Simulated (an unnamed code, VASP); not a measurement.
# Cross-check of InSe between VASP and the unnamed code, part 2 of 2

Aim: how closely do two programs agree when they are given the same cell, functional and k mesh? The structure shown is the start of the unnamed-code relaxation below; VASP solves that cell, so the two are compared at the walk's first step.

VASP 6.6.1 and the unnamed code.

So far. Step 3 (VASP: single point, LDA, start cell, pair 1): The run ends at a pressure of 3.04 GPa, with forces up to 0.19 eV/Å.

## (6) VASP: single point, LDA, start cell, pair 2

Level of this step: LDA; plane waves and PAW (Se, In_d) (VASP).

The same cell, functional (in two slightly different forms), mesh and smearing now go to VASP, with its own data sets.

Contents of INCAR:

```
SYSTEM = InSe
PREC = Accurate
ENCUT = 400
EDIFF = 1E-06
NELM = 120
ISMEAR = 0
SIGMA = 0.01
LREAL = .FALSE.
ALGO = Normal
GGA = CA
NBANDS = 25
LORBIT = 11
LWAVE = .FALSE.
LCHARG = .FALSE.
ISIF = 2
LASPH = .TRUE.
GGA_COMPAT = .FALSE.
EFERMI = MIDGAP
KPAR = 2
```

Contents of POSCAR:

```
InSe
1.0
    1.9643930000      1.1341430000      7.9816510000
   -1.9643930000      1.1341430000      7.9816510000
    0.0000000000     -2.2682860000      7.9816510000
Se In
2 2
Direct
    0.3870941405      0.3870941405      0.3870941405
    0.1682960915      0.1682960915      0.1682960915
    0.0009643786      0.0009643786      0.0009643786
    0.8876455093      0.8876455093      0.8876455093
```

Contents of KPOINTS:

```
Automatic mesh
0
Gamma
12 12 12
0 0 0
```

Potentials, in the order of the species: Se and In_d (LDA family, release 64).

On the command line:

```console
mpirun -np 2 vasp_std
```

Numbers of over 12 decimals in the logs are rounded to 6 here.

What it wrote:

```text
[... set-up lines as in an earlier step ...]
 entering main loop
       N       E                     dE             d eps       ncg     rms          rms(c)
DAV:   1     0.309480375034E+03    0.30948E+03   -0.15207E+04  9450   0.144E+03
DAV:   2     0.164316674071E+02   -0.29305E+03   -0.28683E+03  9853   0.368E+02
DAV:   3    -0.158698396863E+02   -0.32302E+02   -0.31733E+02 12170   0.141E+02
DAV:   4    -0.170846194132E+02   -0.12148E+01   -0.12128E+01 11026   0.295E+01
[...]
DAV:  11    -0.166446683693E+02   -0.12064E-04   -0.74849E-05 12376   0.909E-02    0.197E-02
DAV:  12    -0.166446644233E+02    0.39460E-05   -0.12057E-05 13838   0.367E-02    0.144E-02
DAV:  13    -0.166446647442E+02   -0.32083E-06   -0.17558E-06  7666   0.855E-03
   1 F= -.16644665E+02 E0= -.16644665E+02  d E =-.288194E-95
```

OUTCAR, selected parts (step 6):

```text
  Total        1.4032007      1.4032012      1.4118262      0.0000000      0.0000000      0.0000000
  in kB       21.0712457     21.0712521     21.2007706      0.0000000      0.0000000      0.0000000
  external PRESSURE =      21.1144228 kB  Pullay stress =       0.0000000 kB

 POSITION                                       TOTAL-FORCE (eV/Angst)
 -----------------------------------------------------------------------------------
      0.00000      0.00000      9.26895         0.000000     -0.000000      0.188093
      0.00000      0.00000      4.02984         0.000000      0.000000     -0.185748
      0.00000      0.00000      0.02309         0.000000      0.000000     -0.091955
      0.00000      0.00000     21.25463         0.000000     -0.000000      0.089611
 -----------------------------------------------------------------------------------
    total drift:                                0.000000      0.000008      0.000073

  FREE ENERGIE OF THE ION-ELECTRON SYSTEM (eV)
  ---------------------------------------------------
  free  energy   TOTEN  =       -16.6446647442 eV

  energy  without entropy=      -16.6446647442  energy(sigma->0) =      -16.64466474

[... 1 part as in an earlier step ...]

[... 2 further parts left out ...]
[key lines of the parts left out:]
E-fermi :   5.1523
```

The run ends at a pressure of 2.11 GPa, with forces up to 0.19 eV/Å.

## (7) Comparison

What differs besides the data sets and the points named for the pairs above, as far as they apply: the data sets hold 58 valence electrons in the unnamed code (on its PAW soft_1 files) and 38 in VASP. Total energies have different zeros and are not compared.

Forces (eV/Å; atoms numbered as in POSCAR):

| atom | unnamed code x, y, z | VASP x, y, z |
| --- | --- | --- |
| Se1 | 0.000, 0.000, 0.157 | 0.000, 0.000, 0.188 |
| Se2 | 0.000, 0.000, -0.154 | 0.000, 0.000, -0.186 |
| In3 | 0.000, 0.000, -0.076 | 0.000, 0.000, -0.092 |
| In4 | 0.000, 0.000, 0.073 | 0.000, 0.000, 0.090 |

The forces differ by 14 meV/Å r.m.s., which is 17.0 % of the r.m.s. force of 0.085 eV/Å (both taken over all components).

## (8) the unnamed code: relaxation, LDA

The two programs are compared at the cell with which this relaxation starts, whose forces are those of its first step. The cell compared in this pair holds 108.92 Å³, against 106.69 Å³ for the pair before.

The structure compared here is the start of the unnamed-code relaxation; VASP solves that cell, so the two are compared at the walk's first step.

Contents of input.yaml:

```yaml
crystal:
  lattice:
    - [1.973315498, 1.139294234, 8.0744209635]
    - [-1.973315498, 1.139294234, 8.0744209635]
    - [0.0, -2.2785884679, 8.0744209635]
  atoms:
    - { symbol: Se, position: [0.3858495684, 0.3858495684, 0.3858495684] }
    - { symbol: Se, position: [0.1695205505, 0.1695205505, 0.1695205505] }
    - { symbol: In, position: [1.0005343288, 0.0005343288, 0.0005343288] }
    - { symbol: In, position: [0.8880955523, 0.8880955523, 0.8880955523] }
kpoints:
  mp_grid: { grid: [12, 12, 12] }
hamiltonian:
  xc: lda
  pseudopotentials: { kind: paw, paw: { folder: soft_1 }, xc_functional: pbe }
scf:
  occupations: { method: gaussian, width: 0.01 }
output:
  forces: true
  stress: true
  eigenvalues: true
relax:
  adjacent_minimum: "off"
  f_tol: 0.001
  max_steps: 60
  cell: { stress_tol: 0.01, fix: [volume] }
```

On the command line:

```console
dft run input.yaml --threads 4 --pin off --max-ram 16384MiB --backend cpu --events-out ev --progress --plain --runs-dir out
```

What it wrote:

```text
[...]
Crystal: 4 atoms, lattice volume = 108.917 Å³
Basis set: ecut = 420 eV, 2157 PW (Γ), FFT grids on a1−a3, a2−a3, a3
Bands: 35, of which v1, the nominal top of the filled ones, is band 29 counted from 1 (28 counted from 0)
Symmetry: 6 space group operations
[...]
k-points: 189 of 1728 (time reversal used)
[...]
--- Relaxed structure (5 steps of the walk, 4 accepted, 1 SCFs on fresh bases) ---
[...]
cell:  # Å, volume = 108.9168 Å³
    - [1.977941, 1.141965, 8.036699]
    - [-1.977941, 1.141965, 8.036699]
    - [0, -2.283930, 8.036699]
  atoms:
    - { symbol: Se, position: [0.387094, 0.387094, 0.387094] }
    - { symbol: Se, position: [0.168296, 0.168296, 0.168296] }
    - { symbol: In, position: [1.000964, 0.000964363, 0.000964363] }
    - { symbol: In, position: [0.887645, 0.887645, 0.887645] }
[key lines of the parts left out:]
SCF converged after 6 iterations
Free energy (F): -21682.864336 eV
Fermi energy:    7.964351 eV
P = ⅓ Tr σ = 0.6460 GPa (6.460 kbar)
```

Wall time 29 s (4 threads of AMD EPYC 9R45 (Zen 5), shared host); peak memory 0.88 GiB.

## (9) VASP: single point, LDA, start cell, pair 3

The same cell, functional (in two slightly different forms), mesh and smearing now go to VASP, with its own data sets.

INCAR is that of step 6.

Contents of POSCAR:

```
InSe
1.0
    1.9733150000      1.1392940000      8.0744210000
   -1.9733150000      1.1392940000      8.0744210000
    0.0000000000     -2.2785880000      8.0744210000
Se In
2 2
Direct
    0.3858495860      0.3858495860      0.3858495860
    0.1695205555      0.1695205555      0.1695205555
    0.0005343211      0.0005343211      0.0005343211
    0.8880955468      0.8880955468      0.8880955468
```

KPOINTS is that of step 6.

On the command line:

```console
mpirun -np 2 vasp_std
```

What it wrote:

```text
[... set-up lines as in an earlier step ...]
 entering main loop
       N       E                     dE             d eps       ncg     rms          rms(c)
DAV:   1     0.308788078494E+03    0.30879E+03   -0.15186E+04  9450   0.143E+03
DAV:   2     0.163595932161E+02   -0.29243E+03   -0.28607E+03  9818   0.366E+02
DAV:   3    -0.158901110184E+02   -0.32250E+02   -0.31767E+02 12273   0.140E+02
DAV:   4    -0.171015482559E+02   -0.12114E+01   -0.12094E+01 10875   0.296E+01
[...]
DAV:  11    -0.166601188541E+02   -0.12387E-04   -0.71847E-05 12452   0.900E-02    0.191E-02
DAV:  12    -0.166601150377E+02    0.38164E-05   -0.11672E-05 13765   0.363E-02    0.140E-02
DAV:  13    -0.166601153800E+02   -0.34236E-06   -0.17290E-06  7626   0.854E-03
   1 F= -.16660115E+02 E0= -.16660115E+02  d E =-.941657E-78
```

Parts of OUTCAR (step 9):

```text
  Total        0.9183532      0.9183533      0.9163692      0.0000000      0.0000000      0.0000000
  in kB       13.5090705     13.5090717     13.4798861      0.0000000      0.0000000      0.0000000
  external PRESSURE =      13.4993427 kB  Pullay stress =       0.0000000 kB

 POSITION                                       TOTAL-FORCE (eV/Angst)
 -----------------------------------------------------------------------------------
      0.00000      0.00000      9.34654         0.000000     -0.000000      0.184873
      0.00000      0.00000      4.10634         0.000000      0.000000     -0.183484
      0.00000      0.00000      0.01294         0.000000     -0.000000     -0.087715
      0.00000      0.00000     21.51257         0.000000     -0.000000      0.086325
 -----------------------------------------------------------------------------------
    total drift:                               -0.000000      0.000002      0.000889

  FREE ENERGIE OF THE ION-ELECTRON SYSTEM (eV)
  ---------------------------------------------------
  free  energy   TOTEN  =       -16.6601153800 eV

  energy  without entropy=      -16.6601153800  energy(sigma->0) =      -16.66011538

[... 1 part as in an earlier step ...]

[... 2 further parts left out ...]
[key lines of the parts left out:]
E-fermi :   4.9061
```

The run ends at a pressure of 1.35 GPa, with forces up to 0.18 eV/Å.

## (10) Comparison

What differs besides the data sets and the points named for the pairs above, as far as they apply: the data sets hold 58 valence electrons in the unnamed code (on its PAW soft_1 files) and 38 in VASP. Total energies have different zeros and are not compared.

Forces (eV/Å; atoms numbered as in POSCAR):

| atom | unnamed code x, y, z | VASP x, y, z |
| --- | --- | --- |
| Se1 | 0.000, 0.000, 0.154 | 0.000, 0.000, 0.185 |
| Se2 | 0.000, 0.000, -0.152 | 0.000, 0.000, -0.183 |
| In3 | 0.000, 0.000, -0.072 | 0.000, 0.000, -0.088 |
| In4 | 0.000, 0.000, 0.070 | 0.000, 0.000, 0.086 |

The forces differ by 14 meV/Å r.m.s., which is 17.2 % of the r.m.s. force of 0.083 eV/Å (both taken over all components).

## (11) Outcome

```
r.m.s. force difference (single point, LDA, start cell, pair 1) : 15 meV/Å
r.m.s. force difference (single point, LDA, start cell, pair 2) : 14 meV/Å
r.m.s. force difference (single point, LDA, start cell, pair 3) : 14 meV/Å
```

**Reading.** The r.m.s. force difference is 15 meV/Å (single point, LDA, start cell, pair 1), beyond the 12 meV/Å picked in this series as the mark of a large difference. The data sets hold unlike numbers of valence electrons (58 in the unnamed code and 38 in VASP), so part of the differences may come from the potentials. What causes the difference of the single point, LDA, start cell, pair 1 pair stays open here. What causes the difference of the single point, LDA, start cell, pair 2 pair stays open here. What causes the difference of the single point, LDA, start cell, pair 3 pair stays open here. 3 further pairs of this series are not shown here. How closely two codes agree says nothing of how well the functional describes the real material.

[Lines on the potential files, build, host, timing and source positions are cut from VASP's logs without a mark.]

[Logs are printed without paths, hosts, clocks, repeated set-up lines and the standing remarks that a program may print on its own settings, such as how far it seeks lower states.]

[Hosts, paths, dates, database ids (printed as entryN), source tags and the programs' standing remarks are cut or masked in the printed files.]

[VASP runs that did not converge can be left out without a line of their own.]
